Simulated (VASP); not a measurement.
# Ag3Pd13 (P1) in VASP: single point with PBE

Aim: the single point of Ag3Pd13 with PBE.

Program: VASP 6.6.1. These are calculated values, not measurements. Logs are shortened: lines on timing, memory, paths and dates and some standing lists are left out, and cuts for length are marked.

**1. The crystal as given**

The typed cell holds 32 atoms: a = 8.008 Å, b = 7.945 Å, c = 7.924 Å, α = 90.01°, β = 89.99°, γ = 90.02°.

The cell was built by a generator and needn't be a form met in nature.

**2. Single point, PBE**

File INCAR:

```
SYSTEM = Ag3Pd13
PREC = Accurate ; ENCUT = 520
EDIFF = 1E-6 ; ISMEAR = 1
SIGMA = 0.15 ; LREAL = Auto
LASPH = .True. ; NELM = 100
ALGO = Normal ; ISIF = 2
LWAVE = .False. ; LCHARG = .False.
GGA = PE ; NBANDS = 185
KPAR = 4
```

File KPOINTS:

```
Automatic mesh
0
Gamma
  4 4 4
  0.5 0.5 0.5
```

File POSCAR:

```
Ag3Pd13
1.0
    8.0080670000     -0.0014340000      0.0004430000
   -0.0014390000      7.9453270000     -0.0009240000
    0.0004540000     -0.0009330000      7.9244190000
Pd Ag
26 6
Direct
    0.9993800000      0.9962100000      0.9990400000
    0.2494200000      0.9952800000      0.2517100000
    0.9975200000      0.9974200000      0.5022300000
    0.9982700000      0.2491900000      0.7506100000
    0.2491500000      0.9984400000      0.7491800000
    0.9972000000      0.5023600000      0.9971300000
    0.9966800000      0.7504300000      0.2486700000
    0.2496500000      0.7492000000      0.9995300000
    0.9941200000      0.5019800000      0.5044400000
    0.9988400000      0.7496900000      0.7521700000
    0.2503400000      0.5002600000      0.7520900000
    0.5051800000      0.2502200000      0.2528000000
    0.7507400000      0.9986300000      0.2518400000
    0.7505900000      0.2498800000      0.9996200000
    0.5023100000      0.9997200000      0.5000100000
    0.5016800000      0.2507800000      0.7481500000
    0.7512400000      0.0002800000      0.7491900000
    0.7502600000      0.2490500000      0.5012600000
    0.5030900000      0.5001400000      0.9994600000
    0.5036000000      0.7487500000      0.2505000000
    0.7494100000      0.5004800000      0.2500000000
    0.7503400000      0.7493800000      1.0001600000
    0.5049700000      0.4992100000      0.5014700000
    0.5016400000      0.7478200000      0.7506400000
    0.7496900000      0.4985900000      0.7513100000
    0.7497000000      0.7500000000      0.5007100000
    0.9979600000      0.2490900000      0.2503400000
    0.2503600000      0.2491000000      0.9999200000
    0.2498600000      0.2496100000      0.5011600000
    0.2503900000      0.5014600000      0.2499300000
    0.2502600000      0.7486300000      0.5013600000
    0.5006100000      0.9992600000      0.0005600000
```

Potentials or basis: VASP PAW PBE potentials, release 64 (Pd, Ag).

The run is started by

```
> cat potpaw_PBE.64/Pd/POTCAR potpaw_PBE.64/Ag/POTCAR > POTCAR
> mpirun -np 4 vasp_std > vasp.out
```

OUTCAR:

```text
SYSTEM = Ag3Pd13
   PREC = Accurate
   ENCUT = 520
   EDIFF = 1E-6
   ISMEAR = 1
   LREAL = Auto
   LASPH = .True.
   NELM = 100
   ISIF = 2
   GGA = PE

 ion  position               nearest neighbor table
   1  0.999  0.996  0.999-  10 2.77   7 2.78  22 2.80  17 2.81   8 2.81   4 2.81   5 2.81  13 2.82
                            27 2.83   2 2.83  14 2.83  28 2.84
   2  0.249  0.995  0.252-  31 2.78   8 2.80   7 2.81  15 2.82  20 2.83  29 2.83  32 2.83   3 2.83
                             1 2.83  28 2.84  27 2.85  12 2.88
   3  0.998  0.997  0.502-  17 2.78  10 2.79  26 2.79  13 2.80   4 2.81   7 2.81   5 2.81  18 2.81
                            27 2.83  31 2.83   2 2.83  29 2.85
   4  0.998  0.249  0.751-  17 2.80  14 2.80   9 2.80  18 2.80   6 2.80   3 2.81  25 2.81   1 2.81
                            29 2.82  28 2.82   5 2.83  11 2.84
   5  0.249  0.998  0.749-  31 2.79  29 2.80   8 2.80   3 2.81  28 2.81   1 2.81  10 2.81  15 2.83
                             4 2.83  32 2.83  24 2.84  16 2.85
   6  0.997  0.502  0.997-  10 2.76  25 2.78  22 2.79   7 2.80   4 2.80  11 2.81  14 2.81   8 2.82
                            21 2.82  27 2.84  30 2.85  28 2.86
   7  0.997  0.750  0.249-   1 2.78  22 2.79  13 2.79   6 2.80  21 2.80   2 2.81   3 2.81  26 2.81
                             8 2.83   9 2.83  30 2.84  31 2.85
   8  0.250  0.749  1.000-  11 2.78  30 2.80   2 2.80   5 2.80   1 2.81  10 2.81   6 2.82  24 2.82
                            32 2.83   7 2.83  19 2.84  20 2.84
   9  0.994  0.502  0.504-  25 2.77  26 2.78  10 2.78   4 2.80  18 2.80  21 2.81   7 2.83  31 2.84
[... 33 lines left out ...]
  26  0.750  0.750  0.501-   9 2.78  13 2.79   3 2.79  23 2.79  20 2.80  17 2.80  15 2.80  24 2.81
                            21 2.81   7 2.81  25 2.82  10 2.82
  27  0.998  0.249  0.250-  14 2.81  13 2.81  18 2.81  21 2.82   3 2.83   1 2.83  29 2.83  28 2.83
                             6 2.84   9 2.84  30 2.85   2 2.85
  28  0.250  0.249  1.000-  11 2.80   5 2.81  30 2.82  32 2.82   4 2.82  27 2.83  16 2.83   2 2.84
                            19 2.84   1 2.84   6 2.86  12 2.86
  29  0.250  0.250  0.501-   5 2.80  16 2.81  11 2.81   4 2.82  30 2.82   2 2.83  27 2.83  15 2.83
                            12 2.84   3 2.85  23 2.85   9 2.87
  30  0.250  0.501  0.250-   8 2.80  31 2.80  28 2.82  20 2.82  29 2.82  19 2.83   7 2.84  27 2.85
                             6 2.85  23 2.85  12 2.86   9 2.88
  31  0.250  0.749  0.501-   2 2.78   5 2.79  30 2.80  11 2.80  24 2.82  10 2.83   3 2.83   9 2.84
                            15 2.84  20 2.84  23 2.84   7 2.85
  32  0.501  0.999  0.001-  20 2.81  24 2.81  22 2.82  28 2.82  14 2.82  12 2.82  13 2.82   8 2.83
                            17 2.83  16 2.83   2 2.83   5 2.83

  LATTYP: Found a triclinic cell.
 ALAT       =     7.9453271840
 B/A-ratio  =     1.4195524675
 C/A-ratio  =     0.9973685016
 COS(alpha) =     0.0000849011
 COS(beta)  =     0.0002340425
 COS(gamma) =     0.7041916309

  Lattice vectors:

 A1 = (  -0.0014390000,   7.9453270000,  -0.0009240000)
 A2 = (   8.0066280000,   7.9438930000,  -0.0004810000)
 A3 = (  -0.0004540000,   0.0009330000,  -7.9244190000)

[... 203 lines left out ...]
   IALGO  =     38    algorithm
   IMIX   =      4    mixing-type and parameters
     AMIX     =   0.40;   BMIX     =  1.00
     AMIX_MAG =   1.60;   BMIX_MAG =  1.00
  volume/ion in A,a.u.               =      15.76       106.33
  Fermi-wavevector in a.u.,A,eV,Ry     =   1.415615  2.675124 27.265600  2.003965
  Thomas-Fermi vector in A             =   2.537035
   LORBIT       =      0    0 simple, 1 ext, 2 COOP (PROOUT), +10 PAW based schemes
   GGA     = PE    functional components
   LHFCALC =     F    Hartree Fock is set to
   AEXX    =    0.0000 exact exchange contribution
   IVDW    =     0    specifies the selected vdW correction
   LEPSILON=     F    determine dielectric tensor
   LRPA    =     F    only Hartree local field effects (RPA)
 non-spin polarized calculation
 Methfessel and Paxton  Order N= 1 SIGMA  =   0.15
  energy-cutoff  :      520.00
  volume of cell :      504.20
 maximum number of plane-waves:     13596
   NGX = 29   NGY = 29   NGZ = 29

 number of electron     325.9999939 magnetization

 Free energy of the ion-electron system (eV)
  ---------------------------------------------------
  ext. energy  EPLUGINS =         0.00000000
  ---------------------------------------------------
  free energy    TOTEN  =      -152.18173925 eV

  energy without entropy =     -152.13695741  energy(sigma->0) =     -152.16681197

 E-fermi :   8.7007     XC(G=0): -12.7481

 val. band max:        8.7006370031   @ k =   0.3750   0.1250   0.3750
 cond. band min:       8.7013052018   @ k =  -0.3750   0.1250   0.1250
 fundamental gap:      0.0006681988
 Fermi energy:         8.7007166783

 k-point     1 :       0.1250    0.1250    0.1250
  band No.  band energies     occupation
      1       2.0286      2.00000
      2       3.4047      2.00000
      3       3.4388      2.00000
      4       3.4662      2.00000
      5       3.5339      2.00000
      6       3.5705      2.00000
[... 4261 lines left out ...]
    174      10.0488     -0.00000
    175      10.9710     -0.00000

 [... further k-points ...]

 [bands above 175 left out]

------------------------ aborting loop because EDIFF is reached ----------------------------------------

  FORCE on cell =-STRESS in cart. coord.  units (eV):
  Direction    XX          YY          ZZ          XY          YZ          ZX
  --------------------------------------------------------------------------------------
  -------------------------------------------------------------------------------------
  Total       -0.8143803     -0.8753703     -1.1010442     -0.0053499     -0.0006531      0.0030155
  in kB       -2.5878015     -2.7816054     -3.4987141     -0.0170000     -0.0020752      0.0095822
  external PRESSURE =      -2.9560403 kB  Pullay stress =       0.0000000 kB

 VOLUME and BASIS-vectors are now :
 -----------------------------------------------------------------------------
  energy-cutoff  :      520.00
  volume of cell :      504.20
      direct lattice vectors                 reciprocal lattice vectors
     8.008067000 -0.001434000  0.000443000     0.124874085  0.000022615 -0.000007152
    -0.001439000  7.945327000 -0.000924000     0.000022537  0.125860150  0.000014817
     0.000454000 -0.000933000  7.924419000    -0.000006978  0.000014674  0.126192219

 POSITION                                       TOTAL-FORCE (eV/Angst)
 -----------------------------------------------------------------------------------
      8.00212      7.91285      7.91633        -0.002979     -0.002170     -0.000447
      1.99605      7.90723      1.99385        -0.000415     -0.006575      0.001024
      7.98700      7.92293      3.97940        -0.004668     -0.004119      0.002319
      7.99420      1.97776      5.94836        -0.007799     -0.001286     -0.000087
      1.99411      7.93188      5.93600        -0.000280     -0.002380     -0.001266
      7.98537      3.98905      7.90165        -0.007113      0.003220     -0.003361
[... 24 lines left out ...]
      2.00325      5.94728      3.97241        -0.000422      0.001069      0.000808
      4.00748      7.93873      0.00374         0.003115      0.002496     -0.002489
 -----------------------------------------------------------------------------------
    total drift:                               -0.002029      0.004869     -0.012197

  FREE ENERGIE OF THE ION-ELECTRON SYSTEM (eV)
  ---------------------------------------------------
  free  energy   TOTEN  =      -152.1817392519 eV

  energy  without entropy=     -152.1369574096  energy(sigma->0) =     -152.16681197
```

Run time: 17 min. Hardware: 4 MPI ranks of Intel Xeon 6975P-C (Granite Rapids), shared host; peak memory 1.7 GiB.

What came out:

```yaml
Free_energy: -152.1817 eV
Pressure: -0.3 GPa
Largest_force: 0.009 eV/Å
Band_gap_on_the_k_mesh: none (metal or under the smearing width)
```

Forces on the atoms (eV/Å):
```
Pd  -0.003 -0.002  0.000
Pd   0.000 -0.007  0.001
Pd  -0.005 -0.004  0.002
Pd  -0.008 -0.001  0.000
Pd   0.000 -0.002 -0.001
Pd  -0.007  0.003 -0.003
Pd  -0.003  0.000  0.001
Pd   0.000 -0.002 -0.003
Pd  -0.005  0.003  0.004
Pd  -0.002  0.000  0.000
Pd   0.000  0.003  0.000
Pd   0.005  0.000  0.003
Pd   0.002 -0.001  0.000
Pd   0.002  0.001 -0.004
Pd  -0.001 -0.003  0.001
Pd   0.004  0.003  0.002
Pd   0.003  0.000 -0.003
Pd   0.001 -0.001  0.001
Pd   0.001  0.000  0.000
Pd   0.005 -0.003  0.002
Pd  -0.002  0.005  0.000
Pd  -0.001 -0.006  0.001
Pd   0.005  0.003  0.003
Pd   0.005  0.000  0.000
Pd  -0.001  0.000 -0.001
Pd  -0.001  0.000  0.003
Ag   0.000  0.004 -0.001
Ag   0.001  0.005 -0.002
Ag   0.001 -0.001  0.000
Ag  -0.001 -0.001 -0.002
Ag   0.000  0.001  0.001
Ag   0.003  0.002 -0.002
```
